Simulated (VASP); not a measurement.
# YAu (Pm-3m) in VASP: a series of runs

The runs below take YAu through single point, with PBEsol.

All numbers are computed with VASP 6.6.1; they aren't measurements. Logs are shortened: lines on timing, memory, paths and dates and some standing lists are left out, and cuts for length are marked.

## Step 1: The cell of the first run

It takes space group Pm-3m (No. 221, cubic). The conventional cell has a = 3.266 Å, b = 3.266 Å, c = 3.266 Å, α = 90.00°, β = 90.00°, γ = 90.00°. Within 3.7 Å of Y (site symmetry m-3m) lie 8 Au at 2.83 Å and 6 Y at 3.27 Å. Au (site symmetry m-3m) has 8 Y at 2.83 Å and 6 Au at 3.27 Å within 3.7 Å.

## Step 2: Single point, PBEsol

Contents of INCAR:

```
ALGO = Normal
EDIFF = 1E-6
ENCUT = 520
GGA = PS
ISIF = 2
ISMEAR = 1
LASPH = True
LCHARG = False
LREAL = False
LWAVE = False
NBANDS = 18
NELM = 80
PREC = Accurate
SIGMA = 0.1
```

Contents of KPOINTS:

```
k-points
0
Gamma
  7 7 7
```

Contents of POSCAR:

```
YAu
1.0
    3.2657363754      0.0000000000      0.0000000000
    0.0000000000      3.2657363754      0.0000000000
    0.0000000000      0.0000000000      3.2657363754
Y Au
1 1
Direct
    0.5000000000      0.5000000000      0.5000000000
    0.0000000000      0.0000000000      0.0000000000
```

Potentials or basis: VASP PAW PBE potentials, release 64 (Y_sv, Au).

Run with:

```console
$ cat potpaw_PBE.64/Y_sv/POTCAR potpaw_PBE.64/Au/POTCAR > POTCAR
$ mpirun -np 1 vasp_std > vasp.out
```

OUTCAR:

```text
EDIFF = 1E-6
   ENCUT = 520
   GGA = PS
   ISIF = 2
   ISMEAR = 1
   LASPH = True
   LREAL = False
   NELM = 80
   PREC = Accurate

 ion  position               nearest neighbor table
   1  0.500  0.500  0.500-   2 2.83   2 2.83   2 2.83   2 2.83   2 2.83   2 2.83   2 2.83   2 2.83

   2  0.000  0.000  0.000-   1 2.83   1 2.83   1 2.83   1 2.83   1 2.83   1 2.83   1 2.83   1 2.83

  LATTYP: Found a simple cubic cell.
 ALAT       =     3.2657363754

  Lattice vectors:

 A1 = (   3.2657363754,   0.0000000000,   0.0000000000)
 A2 = (   0.0000000000,   3.2657363754,   0.0000000000)
 A3 = (   0.0000000000,   0.0000000000,   3.2657363754)

Analysis of symmetry for initial positions (statically):
=====================================================================
 Subroutine PRICEL returns:
 Original cell was already a primitive cell.

 Routine SETGRP: Setting up the symmetry group for a
 simple cubic supercell.

 Subroutine GETGRP returns: Found 48 space group operations
 (whereof 48 operations were pure point group operations)
 out of a pool of 48 trial point group operations.

The static configuration has the point symmetry O_h .

Analysis of symmetry for dynamics (positions and initial velocities):
=====================================================================
 Subroutine PRICEL returns:
 Original cell was already a primitive cell.

 Routine SETGRP: Setting up the symmetry group for a
 simple cubic supercell.

 Subroutine GETGRP returns: Found 48 space group operations
 (whereof 48 operations were pure point group operations)
 out of a pool of 48 trial point group operations.

The dynamic configuration has the point symmetry O_h .

 Subroutine INISYM returns: Found 48 space group operations
 (whereof 48 operations are pure point group operations),
 and found     1 'primitive' translations

----------------------------------------------------------------------------------------

                                     Primitive cell

  volume of cell :      34.8292

  direct lattice vectors                    reciprocal lattice vectors
     3.265736375  0.000000000  0.000000000     0.306209652  0.000000000  0.000000000
     0.000000000  3.265736375  0.000000000     0.000000000  0.306209652  0.000000000
     0.000000000  0.000000000  3.265736375     0.000000000  0.000000000  0.306209652

  length of vectors
     3.265736375  3.265736375  3.265736375     0.306209652  0.306209652  0.306209652

  position of ions in fractional coordinates (direct lattice)
     0.500000000  0.500000000  0.500000000
     0.000000000  0.000000000  0.000000000

  ion indices of the primitive-cell ions
   primitive index   ion index
                 1           1
                 2           2

----------------------------------------------------------------------------------------

 KPOINTS: k-points

Automatic generation of k-mesh.
 Grid dimensions read from file:
 generate k-points for:    7    7    7

 Generating k-lattice:

  Cartesian coordinates                     Fractional coordinates (reciprocal lattice)
     0.043744236  0.000000000  0.000000000     0.142857143  0.000000000  0.000000000
     0.000000000  0.043744236  0.000000000     0.000000000  0.142857143  0.000000000
     0.000000000  0.000000000  0.043744236     0.000000000  0.000000000  0.142857143

  Length of vectors
     0.043744236  0.043744236  0.043744236

  Shift w.r.t. Gamma in fractional coordinates (k-lattice)
     0.000000000  0.000000000  0.000000000

 Subroutine IBZKPT returns following result:
 ===========================================

 Found     20 irreducible k-points:

 Following reciprocal coordinates:
            Coordinates               Weight
  0.000000  0.000000  0.000000      1.000000
  0.142857  0.000000  0.000000      6.000000
  0.285714  0.000000  0.000000      6.000000
  0.428571  0.000000  0.000000      6.000000
  0.142857  0.142857  0.000000     12.000000
  0.285714  0.142857  0.000000     24.000000
[... 12 lines left out ...]
  0.428571  0.428571  0.285714     24.000000
  0.428571  0.428571  0.428571      8.000000
   k-points           NKPTS =     20   k-points in BZ     NKDIM =     20   number of bands    NBANDS=     18
   number of dos      NEDOS =    301   number of ions     NIONS =      2
   total plane-waves  NPLWV =  13824
   dimension x,y,z NGX =    24 NGY =   24 NGZ =   24
   dimension x,y,z NGXF=    48 NGYF=   48 NGZF=   48
   ions per type =               1   1
   NGX,Y,Z   is equivalent  to a cutoff of  12.22, 12.22, 12.22 a.u.
   NGXF,Y,Z  is equivalent  to a cutoff of  24.43, 24.43, 24.43 a.u.
 SYSTEM =  unknown system
   PREC   = accura    normal or accurate (medium, high low for compatibility)
   ISTART =      0    job   : 0-new  1-cont  2-samecut
   ICHARG =      2    charge: 1-file 2-atom 10-const
   ISPIN  =      1    spin polarized calculation?
   LNONCOLLINEAR =      F non collinear calculations
   LSORBIT =      F    spin-orbit coupling
   LASPH  =      T    aspherical Exc in radial PAW
   ENCUT  =  520.0 eV  38.22 Ry    6.18 a.u.   6.07  6.07  6.07*2*pi/ulx,y,z
   NELM   =     80;   NELMIN=  2; NELMDL= -5     # of ELM steps
   EDIFF  = 0.1E-05   stopping-criterion for ELM
   LREAL  =      F    real-space projection
   EDIFFG = 0.1E-04   stopping-criterion for IOM
   NSW    =      0    number of steps for IOM
   IBRION =     -1    ionic relax: 0-MD 1-quasi-New 2-CG
   NFREE  =      0    steps in history (QN), initial steepest desc. (CG)
   ISIF   =      2    stress and relaxation
   ISYM   =      2    0-nonsym 1-usesym 2-fastsym
   POTIM  = 0.5000    time-step for ionic-motion
   TEBEG  =    0.0;   TEEND  =   0.0 temperature during run
   PSTRESS=    0.0 pullay stress
   NELECT =      22.0000    total number of electrons
   NUPDOWN=      -1.0000    fix difference up-down
   EMIN   =  10.00;   EMAX   =-10.00  energy-range for DOS
   EFERMI =   0.00;   METHOD = LEGACY
   ISMEAR =     1;   SIGMA  =   0.10  broadening in eV -4-tet -1-fermi 0-gaus
   EFERMI_NEDOS =   21; number of points for ismear=-14 and -15
   IALGO  =     38    algorithm
   IMIX   =      4    mixing-type and parameters
     AMIX     =   0.40;   BMIX     =  1.00
     AMIX_MAG =   1.60;   BMIX_MAG =  1.00
  volume/ion in A,a.u.               =      17.41       117.52
  Fermi-wavevector in a.u.,A,eV,Ry     =   1.404649  2.654402 26.844838  1.973040
  Thomas-Fermi vector in A             =   2.527190
   LORBIT       =      0    0 simple, 1 ext, 2 COOP (PROOUT), +10 PAW based schemes
   GGA     = PS    functional components
   LHFCALC =     F    Hartree Fock is set to
   AEXX    =    0.0000 exact exchange contribution
   IVDW    =     0    specifies the selected vdW correction
   LEPSILON=     F    determine dielectric tensor
   LRPA    =     F    only Hartree local field effects (RPA)
 non-spin polarized calculation
 Methfessel and Paxton  Order N= 1 SIGMA  =   0.10
  energy-cutoff  :      520.00
  volume of cell :       34.83
 maximum number of plane-waves:       947
   NGX = 13   NGY = 13   NGZ = 13

 number of electron      21.9999994 magnetization

 Free energy of the ion-electron system (eV)
  ---------------------------------------------------
  ext. energy  EPLUGINS =         0.00000000
  ---------------------------------------------------
  free energy    TOTEN  =       -11.44421916 eV

  energy without entropy =      -11.44506233  energy(sigma->0) =      -11.44450022

 E-fermi :   9.0275     XC(G=0): -12.5644

 val. band max:        8.9949695832   @ k =   0.2857   0.0000   0.0000
 cond. band min:       9.0316656095   @ k =   0.2857   0.1429   0.0000
 fundamental gap:      0.0366960263
 Fermi energy:         9.0275052423

 k-point     1 :       0.0000    0.0000    0.0000
  band No.  band energies     occupation
      1     -33.3087      2.00000
      2     -13.1266      2.00000
      3     -13.1266      2.00000
      4     -13.1266      2.00000
      5      -0.0133      2.00000
      6       1.5006      2.00000
[... 10 lines left out ...]
     17      15.9730      0.00000
     18      15.9730      0.00000

 k-point     2 :       0.1429    0.0000    0.0000
  band No.  band energies     occupation
      1     -33.2928      2.00000
      2     -13.3171      2.00000
      3     -13.1192      2.00000
      4     -13.1192      2.00000
      5       0.4576      2.00000
      6       1.6148      2.00000
[... 10 lines left out ...]
     17      18.1222      0.00000
     18      18.1222      0.00000

 k-point     3 :       0.2857    0.0000    0.0000
  band No.  band energies     occupation
      1     -33.2567      2.00000
      2     -13.7190      2.00000
      3     -13.1026      2.00000
      4     -13.1026      2.00000
      5       1.6312      2.00000
      6       1.8975      2.00000
[... 10 lines left out ...]
     17      20.8825      0.00000
     18      20.8825      0.00000

 k-point     4 :       0.4286    0.0000    0.0000
  band No.  band energies     occupation
      1     -33.2274      2.00000
      2     -14.0192      2.00000
      3     -13.0892      2.00000
      4     -13.0892      2.00000
      5       2.1584      2.00000
      6       2.4805      2.00000
[... 10 lines left out ...]
     17      21.8129      0.00000
     18      22.0646      0.00000

 k-point     5 :       0.1429    0.1429    0.0000
  band No.  band energies     occupation
      1     -33.2774      2.00000
      2     -13.3332      2.00000
      3     -13.2700      2.00000
      4     -13.1092      2.00000
      5       0.8564      2.00000
      6       1.7940      2.00000
[... 10 lines left out ...]
     17      17.5015      0.00000
     18      19.0924      0.00000

 k-point     6 :       0.2857    0.1429    0.0000
  band No.  band energies     occupation
      1     -33.2426      2.00000
      2     -13.6913      2.00000
      3     -13.2635      2.00000
      4     -13.0868      2.00000
      5       1.7169      2.00000
      6       2.1136      2.00000
[... 10 lines left out ...]
     17      19.1644      0.00000
     18      21.1431      0.00000

 k-point     7 :       0.4286    0.1429    0.0000
  band No.  band energies     occupation
      1     -33.2145      2.00000
      2     -13.9783      2.00000
      3     -13.2388      2.00000
      4     -13.0687      2.00000
      5       2.1084      2.00000
      6       2.6265      2.00000
[... 10 lines left out ...]
     17      20.5756      0.00000
     18      21.4904      0.00000

 k-point     8 :       0.2857    0.2857    0.0000
  band No.  band energies     occupation
      1     -33.2109      2.00000
      2     -13.6634      2.00000
      3     -13.5725      2.00000
      4     -13.0510      2.00000
      5       1.7203      2.00000
      6       2.3599      2.00000
[... 10 lines left out ...]
     17      18.3575      0.00000
     18      21.3285      0.00000
[... 145 lines left out ...]
     17      17.9376      0.00000
     18      20.2745      0.00000

 k-point    16 :       0.4286    0.4286    0.1429
  band No.  band energies     occupation
      1     -33.1476      2.00000
      2     -13.8043      2.00000
      3     -13.7912      2.00000
      4     -13.1476      2.00000
      5       1.8000      2.00000
      6       2.0995      2.00000
[... 10 lines left out ...]
     17      16.6443      0.00000
     18      19.7251      0.00000

 k-point    17 :       0.2857    0.2857    0.2857
  band No.  band energies     occupation
      1     -33.1661      2.00000
      2     -13.5729      2.00000
      3     -13.5464      2.00000
      4     -13.5464      2.00000
      5       2.5788      2.00000
      6       2.9414      2.00000
[... 10 lines left out ...]
     17      19.6731      0.00000
     18      19.6731      0.00000

 k-point    18 :       0.4286    0.2857    0.2857
  band No.  band energies     occupation
      1     -33.1410      2.00000
      2     -13.8156      2.00000
      3     -13.5320      2.00000
      4     -13.5078      2.00000
      5       2.3939      2.00000
      6       2.6632      2.00000
[... 10 lines left out ...]
     17      17.8520      0.00000
     18      20.6756      0.00000

 k-point    19 :       0.4286    0.4286    0.2857
  band No.  band energies     occupation
      1     -33.1162      2.00000
      2     -13.7792      2.00000
      3     -13.7757      2.00000
      4     -13.4966      2.00000
      5       2.4721      2.00000
      6       2.7912      2.00000
[... 10 lines left out ...]
     17      17.8131      0.00000
     18      20.2000      0.00000

 k-point    20 :       0.4286    0.4286    0.4286
  band No.  band energies     occupation
      1     -33.0907      2.00000
      2     -13.7633      2.00000
      3     -13.7633      2.00000
      4     -13.7564      2.00000
      5       2.7731      2.00000
      6       2.9885      2.00000
[... 10 lines left out ...]
     17      19.1571      0.00000
     18      19.1571      0.00000

------------------------ aborting loop because EDIFF is reached ----------------------------------------

  FORCE on cell =-STRESS in cart. coord.  units (eV):
  Direction    XX          YY          ZZ          XY          YZ          ZX
  --------------------------------------------------------------------------------------
  -------------------------------------------------------------------------------------
  Total        8.5790179      8.5790179      8.5790179     -0.0000000      0.0000000      0.0000000
  in kB      394.6433470    394.6433470    394.6433470     -0.0000000      0.0000000      0.0000000
  external PRESSURE =     394.6433470 kB  Pullay stress =       0.0000000 kB

 VOLUME and BASIS-vectors are now :
 -----------------------------------------------------------------------------
  energy-cutoff  :      520.00
  volume of cell :       34.83
      direct lattice vectors                 reciprocal lattice vectors
     3.265736375  0.000000000  0.000000000     0.306209652  0.000000000  0.000000000
     0.000000000  3.265736375  0.000000000     0.000000000  0.306209652  0.000000000
     0.000000000  0.000000000  3.265736375     0.000000000  0.000000000  0.306209652

 POSITION                                       TOTAL-FORCE (eV/Angst)
 -----------------------------------------------------------------------------------
      1.63287      1.63287      1.63287         0.000000      0.000000      0.000000
      0.00000      0.00000      0.00000         0.000000      0.000000      0.000000
 -----------------------------------------------------------------------------------
    total drift:                                0.000000      0.000000     -0.000000

  FREE ENERGIE OF THE ION-ELECTRON SYSTEM (eV)
  ---------------------------------------------------
  free  energy   TOTEN  =       -11.4442191619 eV

  energy  without entropy=      -11.4450623320  energy(sigma->0) =      -11.44450022
```

Run time: 15 s. Hardware: 1 thread of Intel Xeon Platinum 8488C (Sapphire Rapids), shared host; peak memory 0.14 GiB.

Results:

```yaml
Free_energy: -11.4442 eV
Pressure: 39.5 GPa
Band_gap_on_the_k_mesh: zero (bands 11 and 12 overlap by 3.23 eV)
```

Caveat: the cell stands under pressure; the PAW data sets were made with another functional, which shifts forces and pressure a little; spin-orbit coupling is left out, which moves the levels of the heavy elements.

(Part 1 of 3 ends here.)
